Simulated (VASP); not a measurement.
# A few sheets of CaHCl: relaxation and electronic structure, part 2 of 3

Wanted: how a few sheets of CaHCl relaxes, and what it costs to take an electron out.

VASP 6.6.1; LDA; plane waves and PAW (Cl, Ca_pv, H).

So far: The structure; Relaxing the slab.

## Step 2: Relaxing the slab (continued)

Step by step (22 of 32):

```csv
step,energy less that of the first step (eV),largest force (eV/Å)
1,0.0000,1.0580
2,-0.2105,0.8423
4,-0.6127,0.6315
5,-0.7460,0.5034
7,-0.9984,0.1277
8,-0.9989,0.1248
10,-1.0079,0.0871
11,-1.0182,0.1841
13,-1.0379,0.1608
14,-1.0573,0.1588
16,-1.0648,0.2140
17,-1.0719,0.2028
19,-1.1293,0.1934
20,-1.1778,0.1828
22,-1.1882,0.2215
23,-1.2077,0.0901
25,-1.2114,0.0789
26,-1.2114,0.0772
28,-1.2138,0.0393
29,-1.2138,0.0471
31,-1.2138,0.0443
32,-1.2144,0.0174
```

The atoms that moved most (Å):

```csv
atom,dx,dy,dz,length
Ca11,0.000,0.000,0.729,0.729
Ca8,0.000,0.000,-0.729,0.729
Cl5,0.000,0.000,0.615,0.615
Cl2,0.000,0.000,-0.615,0.615
H13,0.000,0.000,-0.481,0.481
H14,0.000,0.000,-0.481,0.481
H18,0.000,0.000,0.481,0.481
H17,0.000,0.000,0.481,0.481
```

Final coordinates:

```cif
data_structure
_symmetry_space_group_name_H-M 'P 1'
_symmetry_Int_Tables_number 1
_cell_length_a 3.8510
_cell_length_b 3.8510
_cell_length_c 32.9072
_cell_angle_alpha 90.000
_cell_angle_beta 90.000
_cell_angle_gamma 90.000
_cell_volume 488.02
loop_
_atom_site_label
_atom_site_type_symbol
_atom_site_fract_x
_atom_site_fract_y
_atom_site_fract_z
_atom_site_occupancy
Cl1 Cl 0.50000 0.00000 0.76372 1
Cl2 Cl 0.00000 0.50000 0.62622 1
Cl3 Cl 0.50000 0.00000 0.56800 1
Cl4 Cl 0.00000 0.50000 0.43200 1
Cl5 Cl 0.50000 0.00000 0.37378 1
Cl6 Cl 0.00000 0.50000 0.23628 1
Ca7 Ca 0.00000 0.50000 0.73158 1
Ca8 Ca 0.50000 0.00000 0.65590 1
Ca9 Ca 0.00000 0.50000 0.53835 1
Ca10 Ca 0.50000 0.00000 0.46165 1
Ca11 Ca 0.00000 0.50000 0.34410 1
Ca12 Ca 0.50000 0.00000 0.26842 1
H13 H 0.50000 0.50000 0.69386 1
H14 H 0.00000 0.00000 0.69386 1
H15 H 0.50000 0.50000 0.50000 1
H16 H 0.00000 0.00000 0.50000 1
H17 H 0.50000 0.50000 0.30614 1
H18 H 0.00000 0.00000 0.30614 1
```

This step gave:

- electronic cycles: 371
- electrons: 96
- free energy (TOTEN): -76.3904 eV
- Fermi energy: -1.206 eV
- labelled metallic, from the levels on this mesh: no
- dipole moment: 0, 0, 0 e·Å
- gap on the k-mesh: 3.711 eV
- least direct gap on the k-mesh: 3.777 eV

The run ended after 32 ionic steps, 1.214 eV below its first step, once the forces on the free atoms met EDIFFG = -0.03.

Only the dipole across the slab is computed (IDIPOL = 3); zeros along the plane are no results.

## Step 3: Potential and states of the slab

A static run writes the electrostatic potential without exchange and correlation (LVHAR), which is flat in the vacuum and gives the level to count from. The dipole correction cancels the field that unlike faces would set up across the vacuum.

INCAR

```
SYSTEM = CaHCl
PREC = Normal
ENCUT = 300
EDIFF = 1E-06
NELM = 120
ISMEAR = 0
SIGMA = 0.05
LREAL = Auto
ALGO = Fast
GGA = CA
NBANDS = 88
LORBIT = 11
LWAVE = .TRUE.
LCHARG = .TRUE.
IDIPOL = 3
LDIPOL = .TRUE.
DIPOL = 0.5 0.5 0.5
LVHAR = .TRUE.
LVACPOTAV = .TRUE.
LELF = .TRUE.
NEDOS = 1500
```

POSCAR

```
CaHCl
1.0
    3.8510000000      0.0000000000      0.0000000000
    0.0000000000      3.8510000000      0.0000000000
    0.0000000000      0.0000000000     32.9072100000
Cl Ca H
6 6 6
Direct
    0.5000000000      0.0000000000      0.7637170031
    0.0000000000      0.5000000000      0.6262184194
    0.5000000000      0.0000000000      0.5680003360
    0.0000000000      0.5000000000      0.4319996640
    0.5000000000      0.0000000000      0.3737815806
    0.0000000000      0.5000000000      0.2362829969
    0.0000000000      0.5000000000      0.7315833695
    0.5000000000      0.0000000000      0.6558952479
    0.0000000000      0.5000000000      0.5383454022
    0.5000000000      0.0000000000      0.4616545978
    0.0000000000      0.5000000000      0.3441047521
    0.5000000000      0.0000000000      0.2684166305
    0.5000000000      0.5000000000      0.6938646918
    0.0000000000      0.0000000000      0.6938646918
    0.5000000000      0.5000000000      0.5000000000
    0.0000000000      0.0000000000      0.5000000000
    0.5000000000      0.5000000000      0.3061353082
    0.0000000000      0.0000000000      0.3061353082
```

KPOINTS

```
Automatic mesh
0
Gamma
6 6 1
0 0 0
```

KPOINTS_OPT

```
Line mode
14
Line-mode
Reciprocal
  0.50000000   0.50000000   0.00000000 M
  0.00000000   0.00000000   0.00000000 GAMMA

  0.00000000   0.00000000   0.00000000 GAMMA
  0.00000000   0.50000000   0.00000000 X

  0.00000000   0.50000000   0.00000000 X
  0.50000000   0.50000000   0.00000000 M
```

The projector-augmented-wave data sets are Cl, Ca_pv and H (LDA family, release 64).

Run with:

```
$ mpirun -np 4 vasp_std
```

Log:

```text
[banner, memory and clock lines left out]
running    4 mpi-ranks, on    1 nodes
 distrk:  each k-point on    4 cores,    1 groups
 distr:  one band on    1 cores,    4 groups

 POSCAR found type information on POSCAR ClCaH
 POSCAR found :  3 types and      18 ions
 LDA part: xc-table for (Slater(with rela. corr.)+CA(PZ))
 , standard interpolation
 POSCAR, INCAR and KPOINTS ok, starting setup
 FFT: planning ... GRIDC
 FFT: planning ... GRID_SOFT
 FFT: planning ... GRID
 WAVECAR not read
 entering main loop
       N       E                     dE             d eps       ncg     rms          rms(c)
DAV:   1     0.126160298661E+04    0.12616E+04   -0.21598E+04  2256   0.114E+03
DAV:   2     0.316118009764E+03   -0.94548E+03   -0.86798E+03  1768   0.445E+02
DAV:   3    -0.218530225377E+02   -0.33797E+03   -0.31454E+03  2104   0.173E+02
DAV:   4    -0.768309191052E+02   -0.54978E+02   -0.53992E+02  2648   0.864E+01
DAV:   5    -0.797713176263E+02   -0.29404E+01   -0.29351E+01  2656   0.239E+01    0.109E+01
RMM:   6    -0.772106186330E+02    0.25607E+01   -0.25155E+00  3035   0.593E+00    0.599E+00
RMM:   7    -0.764035827877E+02    0.80704E+00   -0.36376E+00  3254   0.464E+00    0.178E+00
RMM:   8    -0.763832834798E+02    0.20299E-01   -0.23440E-01  2991   0.259E+00    0.479E-01
RMM:   9    -0.763835926169E+02   -0.30914E-03   -0.11098E-01  3328   0.117E+00    0.268E-01
RMM:  10    -0.763850306930E+02   -0.14381E-02   -0.20028E-02  3333   0.475E-01    0.136E-01
RMM:  11    -0.763867193779E+02   -0.16887E-02   -0.71444E-03  3317   0.299E-01    0.491E-02
RMM:  12    -0.763879062581E+02   -0.11869E-02   -0.25911E-03  3334   0.165E-01    0.306E-02
RMM:  13    -0.763892974794E+02   -0.13912E-02   -0.12832E-03  3334   0.106E-01    0.275E-02
RMM:  14    -0.763897006552E+02   -0.40318E-03   -0.40922E-04  3339   0.609E-02    0.982E-03
RMM:  15    -0.763900784409E+02   -0.37779E-03   -0.20440E-04  3328   0.408E-02    0.617E-03
RMM:  16    -0.763902366303E+02   -0.15819E-03   -0.71724E-05  3207   0.250E-02    0.493E-03
RMM:  17    -0.763902968862E+02   -0.60256E-04   -0.36718E-05  2885   0.165E-02    0.472E-03
RMM:  18    -0.763903159150E+02   -0.19029E-04   -0.14615E-05  2728   0.123E-02    0.316E-03
RMM:  19    -0.763903399047E+02   -0.23990E-04   -0.90190E-06  2584   0.960E-03    0.140E-03
RMM:  20    -0.763903528804E+02   -0.12976E-04   -0.41784E-06  2346   0.770E-03    0.949E-04
RMM:  21    -0.763903648669E+02   -0.11986E-04   -0.28257E-06  2233   0.651E-03    0.717E-04
RMM:  22    -0.763903706955E+02   -0.58286E-05   -0.17748E-06  2118   0.550E-03    0.509E-04
RMM:  23    -0.763903716204E+02   -0.92491E-06   -0.15173E-06  1997   0.543E-03
|                                                                             |
|           W    W    AA    RRRRR   N    N  II  N    N   GGGG   !!!           |
|           W    W   A  A   R    R  NN   N  II  NN   N  G    G  !!!           |
|           W    W  A    A  R    R  N N  N  II  N N  N  G       !!!           |
|           W WW W  AAAAAA  RRRRR   N  N N  II  N  N N  G  GGG   !            |
|           WW  WW  A    A  R   R   N   NN  II  N   NN  G    G                |
|           W    W  A    A  R    R  N    N  II  N    N   GGGG   !!!           |
|                                                                             |
|     Did not find any points to average over, which means that no vacuum     |
|     field-free region was found. Please increase the size of  your cell     |
|     in the dimension of the dipole correction to obtain accurate            |
|     workfunction values.                                                    |
|                                                                             |

   1 F= -.76390372E+02 E0= -.76390372E+02  d E =-.970788E-12
 Start KPOINTS_OPT (optional k-point list driver)
k-point batch [1-10\42]
       N       E                     dE             ncg
DAV:   1     0.199165262405E+04   -0.16094E+05     2248
DAV:   2    -0.728343676018E+04   -0.92751E+04     1768
DAV:   3    -0.105891774344E+05   -0.33057E+04     2056
DAV:   4    -0.111229693426E+05   -0.53379E+03     2752
DAV:   5    -0.111504984554E+05   -0.27529E+02     2784
DAV:   6    -0.111512270983E+05   -0.72864E+00     2872
DAV:   7    -0.111512551792E+05   -0.28081E-01     2888
DAV:   8    -0.111512569300E+05   -0.17508E-02     2904
DAV:   9    -0.111512570625E+05   -0.13248E-03     2880
DAV:  10    -0.111512570736E+05   -0.11068E-04     2864
DAV:  11    -0.111512570741E+05   -0.55515E-06     1512
[...]
k-point batch [41-42\42]
       N       E                     dE             ncg
DAV:   1     0.186758595346E+05   -0.49450E+04      456
DAV:   2     0.168670095382E+05   -0.18088E+04      352
DAV:   3     0.162595494207E+05   -0.60746E+03      408
DAV:   4     0.161633664135E+05   -0.96183E+02      536
DAV:   5     0.161586898846E+05   -0.46765E+01      592
DAV:   6     0.161585851915E+05   -0.10469E+00      584
DAV:   7     0.161585807967E+05   -0.43948E-02      592
DAV:   8     0.161585805288E+05   -0.26791E-03      592
DAV:   9     0.161585805092E+05   -0.19553E-04      592
DAV:  10     0.161585805077E+05   -0.15694E-05      592
DAV:  11     0.161585805076E+05   -0.77926E-07      336
 writing wavefunctions
```

The job ended after 1.8 min (4 MPI ranks of Intel Xeon 6975P-C (Granite Rapids), shared host; peak memory 0.76 GiB).

From OUTCAR (step 3):

```text
 Found     10 irreducible k-points:

   k-points           NKPTS =     10   k-points in BZ     NKDIM =     10   number of bands    NBANDS=     88

   NELECT =      96.0000    total number of electrons

 dipolmoment           0.000000      0.000000     -0.000000 electrons x Angstroem

 E-fermi :  -1.2559

 k-point     1 :       0.0000    0.0000    0.0000
  band No.  band energies     occupation
    ...
     44      -1.9490      2.00000
     45      -1.6427      2.00000
     46      -1.6123      2.00000
     47      -1.6020      2.00000
     48      -1.5570      2.00000
     49       2.2229      0.00000
     50       2.4754      0.00000
     51       2.6742      0.00000
     52       3.1438      0.00000
     53       3.2032      0.00000
    ...

 k-point     2 :       0.1667    0.0000    0.0000
  band No.  band energies     occupation
    ...
     44      -1.8438      2.00000
     45      -1.7153      2.00000
     46      -1.5771      2.00000
     47      -1.5337      2.00000
     48      -1.4909      2.00000
     49       2.7078      0.00000
     50       2.8737      0.00000
     51       3.0190      0.00000
     52       3.1240      0.00000
     53       3.2409      0.00000
    ...

  Total       -9.5256394     -9.5256394     -1.8958098      0.0000000      0.0000000      0.0000000
  in kB      -31.2727894    -31.2727894     -6.2239664      0.0000000      0.0000000      0.0000000
  external PRESSURE =     -22.9231817 kB  Pullay stress =       0.0000000 kB

 POSITION                                       TOTAL-FORCE (eV/Angst)
 -----------------------------------------------------------------------------------
      1.92550      0.00000     25.13180         0.000000     -0.000000     -0.022187
      0.00000      1.92550     20.60710        -0.000000     -0.000000     -0.009819
      1.92550      0.00000     18.69131        -0.000000     -0.000000      0.003035
      0.00000      1.92550     14.21590         0.000000      0.000000     -0.003035
      1.92550      0.00000     12.30011         0.000000      0.000000      0.009819
      0.00000      1.92550      7.77541         0.000000      0.000000      0.022187
      0.00000      1.92550     24.07437         0.000000     -0.000000     -0.017345
      1.92550      0.00000     21.58368         0.000000      0.000000      0.009275
      0.00000      1.92550     17.71545         0.000000      0.000000     -0.008717
      1.92550      0.00000     15.19176         0.000000      0.000000      0.008717
      0.00000      1.92550     11.32353        -0.000000     -0.000000     -0.009275
      1.92550      0.00000      8.83284         0.000000      0.000000      0.017345
      1.92550      1.92550     22.83315         0.000000      0.000000      0.000583
      0.00000      0.00000     22.83315         0.000000      0.000000      0.000583
      1.92550      1.92550     16.45360         0.000000      0.000000      0.000000
      0.00000      0.00000     16.45360         0.000000     -0.000000      0.000000
      1.92550      1.92550     10.07406        -0.000000      0.000000     -0.000583
      0.00000      0.00000     10.07406         0.000000      0.000000     -0.000583
 -----------------------------------------------------------------------------------
    total drift:                                0.000000      0.000000     -0.000000

  FREE ENERGIE OF THE ION-ELECTRON SYSTEM (eV)
  ---------------------------------------------------
  free  energy   TOTEN  =       -76.3903716204 eV

  energy  without entropy=      -76.3903716204  energy(sigma->0) =      -76.39037162

 vacuum level on the upper side and lower side of the slab         5.183         5.183

 total charge
# of ion       s       p       d       tot
------------------------------------------
    1        1.587   3.531   0.000   5.117
    2        1.589   3.552   0.000   5.141
    3        1.589   3.552   0.000   5.141
    4        1.589   3.552   0.000   5.141
    5        1.589   3.552   0.000   5.141
    6        1.587   3.531   0.000   5.117
    7        0.193   6.154   0.496   6.843
    8        0.200   6.168   0.535   6.904
    9        0.199   6.167   0.532   6.898
   10        0.199   6.167   0.532   6.898
   11        0.200   6.168   0.535   6.904
   12        0.193   6.154   0.496   6.843
   13        0.537   0.002   0.000   0.539
   14        0.537   0.002   0.000   0.539
   15        0.536   0.002   0.000   0.537
   16        0.536   0.002   0.000   0.537
   17        0.537   0.002   0.000   0.539
   18        0.537   0.002   0.000   0.539
--------------------------------------------------
tot         13.935  58.258   3.126  75.318

[... 7 parts as in an earlier step ...]

[... 6 further parts left out ...]
```

This step gave:

```yaml
electronic_cycles: 23
fermi_energy: -1.256 eV
least_gap_on_mesh_and_path: 3.710 eV
least_direct_gap_on_mesh_and_path: 3.780 eV
vacuum_levels: 5.183, 5.183 eV
ionisation_potentials_of_the_upper_and_lower_face: 6.67, 6.67 eV
electron_affinities_of_the_upper_and_lower_face: 2.960, 2.960 eV
```

Electronic bands along the path, in eV, zero at the valence-band top; v1 is the highest filled band, c1 the lowest empty one:

```csv
point,v4,v3,v2,v1,c1,c2,c3,c4
M,-0.72,-0.72,-0.57,-0.57,4.46,4.46,4.84,4.84
0.54 of the way,-0.33,-0.31,-0.23,-0.10,4.66,4.88,5.05,5.05
Γ,-0.16,-0.13,-0.11,-0.07,3.71,3.96,4.16,4.63
0.46 of the way,-0.28,-0.10,-0.05,0.00,4.53,4.56,4.62,4.64
X,-0.30,-0.30,-0.15,-0.15,4.80,4.80,5.16,5.16
0.46 of the way,-0.50,-0.50,-0.40,-0.40,4.86,4.86,5.13,5.13
M,-0.72,-0.72,-0.57,-0.57,4.46,4.46,4.84,4.84
```

Of the projections kept (Cl, Ca, H), the largest for each band there; the rest of the weight can lie on other orbitals:

```csv
point,v4,v3,v2,v1,c1,c2,c3,c4
M,Ca 0.46,Ca 0.46,Ca 0.43,Ca 0.43,Ca 0.90,Ca 0.90,Ca 0.86,Ca 0.86
Γ,Cl 0.66,Ca 0.54,Ca 0.53,Ca 0.53,Ca 0.99,Ca 0.99,Ca 0.99,Ca 0.75
X,Cl 0.41,Cl 0.41,Cl 0.48,Cl 0.48,Ca 0.98,Ca 0.98,Ca 0.93,Ca 0.93
M,Ca 0.46,Ca 0.46,Ca 0.43,Ca 0.43,Ca 0.90,Ca 0.90,Ca 0.86,Ca 0.86
```

The density of states has structure finer than the step of the table below, so its rows give means over 1 eV, whole bins alone (the curve runs from -12.0 to 11.6 eV). Peaks (eV: height): total -2.5: 27.9, -2.0: 40.1, 6.8: 27.9, 7.2: 37.0; Cl s 4.7: 0.300, 5.4: 0.550, 6.1: 0.331, 6.5: 0.250; Cl p -3.9: 8.65, -2.5: 15.0, -2.0: 23.1, -0.3: 5.85; Ca s -4.0: 1.22, 7.6: 1.87, 7.9: 1.69, 8.8: 2.41; Ca p -2.5: 0.946, -0.5: 1.11, 9.7: 1.04, 10.0: 1.40.

Means over bins of 0.088 eV. The density of states by energy, zero at the valence-band top; means over each step; values in states/eV/cell:

```csv
energy (eV),total,Cl s,Cl p,Ca s,Ca p,Ca d,H s
-5,0,0,0,0,0,0,0
-4,7.28,0.0308,3.16,0.443,0.174,0.204,0.217
-3,10.9,0.0374,5.32,0.394,0.312,0.331,0.282
-2,17.7,0.0328,10.2,0.0923,0.359,0.771,0.204
-1,3.40,0.00646,0.713,0.0564,0.140,0.490,0.667
0,8.95,0.0152,1.90,0.155,0.297,1.27,1.84
1,0,0,0,0,0,0,0
2,0,0,0,0,0,0,0
3,0,0,0,0,0,0,0
4,0.818,0.00392,0.0126,0.0202,0.00405,0.476,6.2e-4
5,17.0,0.274,0.462,0.556,0.313,10.1,0.0124
6,17.4,0.238,0.590,0.254,0.373,11.7,0.0304
7,22.1,0.0904,0.885,0.550,0.385,15.8,0.0863
8,11.5,0.0642,0.618,1.20,0.388,4.67,0.263
9,7.47,0.0494,0.308,1.12,0.403,2.48,0.162
10,3.92,0.0347,0.115,0.232,0.568,0.927,0.123
11,0.00108,1.4e-5,0,0,1.9e-4,3.4e-4,3.4e-5
```

Zero at the Fermi level. Table of planar average of the electrostatic potential by height:

```csv
height (Å),planar average of the electrostatic potential (eV)
0,6.44
1,6.44
2,6.44
3,6.44
4,6.44
5,6.44
6,6.33
7,3.65
8,-7.38
9,-2.65
10,1.18
11,-1.91
12,-7.74
13,2.26
14,-5.57
15,-4.28
16,1.32
17,0.869
18,-4.82
19,-4.16
20,0.986
21,-7.19
22,-1.25
23,1.28
24,-3.04
25,-7.52
26,4.47
27,6.36
28,6.44
29,6.44
30,6.44
31,6.44
32,6.44
```

Density of states in the PAW spheres, an atom over height of the layer and energy from the Fermi level.

Ten even steps from '0' (0.00 states/eV) to '9' (3.08 states/eV), each cell a mean:
```
000000000000000
000000000000000
211111111111112
111111111111111
000000000000000
000000000000000
600034000430006
910065000560019
400055000550004
200022000220002
100012000210001
000033000330000
000022000220000
000000000000000
000000000000000
000000000000000
000000000000000
000000000000000
000000000000000
000000000000000
000000000000000
000000000000000
```
Columns: height of the layer (Å) from 7.8 to 25.1 (not evenly spaced); rows upwards: energy from the Fermi level (eV) from -7.9 to 0.5.

ELF in the ca plane at fractional y = 0.000, with atoms of Cl and Ca and H within 0.2 Å of it. It is the smooth field of the valence electrons, not physical close to the nuclei.

Ten even steps from '0' (0.00 × 1e-1) to '9' (10.00 × 1e-1), each cell a mean:
```
00000000000000169999301210000000389996111210
00000000000000126885125664100000147973136653
00000000000012222231268887510122222321378887
00000010000221012001478778730220121002688788
00000010000220002001687458841200011003786378
00000000000220012001588678840210021002687688
00000000000122222111378888620122221111588888
00000000000001113673137776300011125751257765
00000000000000159998212331000000279995112321
00000000000000289999400000000000499998200000
```
Columns run along c (16.0 Å, from fractional 0.12 to 0.60 of the cell), rows up along a (3.9 Å). Atoms in or near the plane, at fractional coordinates: Cl at (0.57, 0.50), Cl at (0.37, 0.50), Ca at (0.46, 0.50), Ca at (0.27, 0.50), H at (0.50, 0.00), H at (0.31, 0.00).

Valence density in the ca plane at fractional y = 0.000, with atoms of Cl and Ca and H within 0.2 Å of it. It is the smooth field of the valence electrons, not physical close to the nuclei.

Ten even steps from '0' (0.0 e/Å³) to '9' (4.3 e/Å³), each cell a mean:
```
00000000000000001210000000000000001100000000
00000000000000000000000000000000000000000000
00000000000001100000001210000001100000001210
00000000000025530000013332000136520000023331
00000000000048961000023023100269830000132032
00000000000037851000013233100158730000023232
00000000000013320000012321000023210000012321
00000000000000000000000100000000000000000100
00000000000000000100000000000000001100000000
00000000000000001210000000000000002210000000
```
Columns run along c (16.0 Å, from fractional 0.12 to 0.60 of the cell), rows up along a (3.9 Å). Atoms in or near the plane, at fractional coordinates: Cl at (0.57, 0.50), Cl at (0.37, 0.50), Ca at (0.46, 0.50), Ca at (0.27, 0.50), H at (0.50, 0.00), H at (0.31, 0.00).

Electrostatic potential energy in the ca plane at fractional y = 0.000, with atoms of Cl and Ca and H within 0.2 Å of it. With pseudopotentials it is smooth inside the atoms' cores, unlike the true potential.

Ten even steps from '0' (-61 eV) to '9' (5 eV), each cell a mean:
```
99999999999999998789999999999999997799999999
99999999999998899999999999999998899999999999
99999999999887778999998779999877789999998789
99999999999864457999983015998754468999961027
99999999998753246899960002898642357999830005
99999999998753347899970003898643358999940006
99999999999875568999996348999865578999984358
99999999999988889999999999999988889999999999
99999999999999999899999999999999998899999999
99999999999999998579999999999999996689999999
```
Columns run along c (16.0 Å, from fractional 0.12 to 0.60 of the cell; values clipped at the 3rd and 97th percentile), rows up along a (3.9 Å). Atoms in or near the plane, at fractional coordinates: Cl at (0.57, 0.50), Cl at (0.37, 0.50), Ca at (0.46, 0.50), Ca at (0.27, 0.50), H at (0.50, 0.00), H at (0.31, 0.00).

The density of states holds every band computed, so its fall toward the upper end of the range is no gap.

The map of layer states is cut here 0.5 eV above the Fermi level, so it leaves out the states above that.

The vacuum level lies 6.67 eV above the highest filled level at the upper face; both faces agree, as the slab has next to no dipole.

The program found no field-free point at its default tolerance, but its printed level agrees with the flat part of the planar average.

[end of part 2 of 3]

[Lines on the potential files, build, host, timing and source positions are cut from VASP's logs without a mark.]

[Logs are printed without paths, hosts, clocks, repeated set-up lines and the standing remarks that a program may print on its own settings, such as how far it seeks lower states.]

[Hosts, paths, dates, database ids (printed as entryN), source tags and the programs' standing remarks are cut or masked in the printed files.]

[In band tables of VASP the shares of atoms and orbitals are scaled to a sum of 1 inside the atoms' spheres.]

[Runs that stopped without an error message from VASP are left out.]
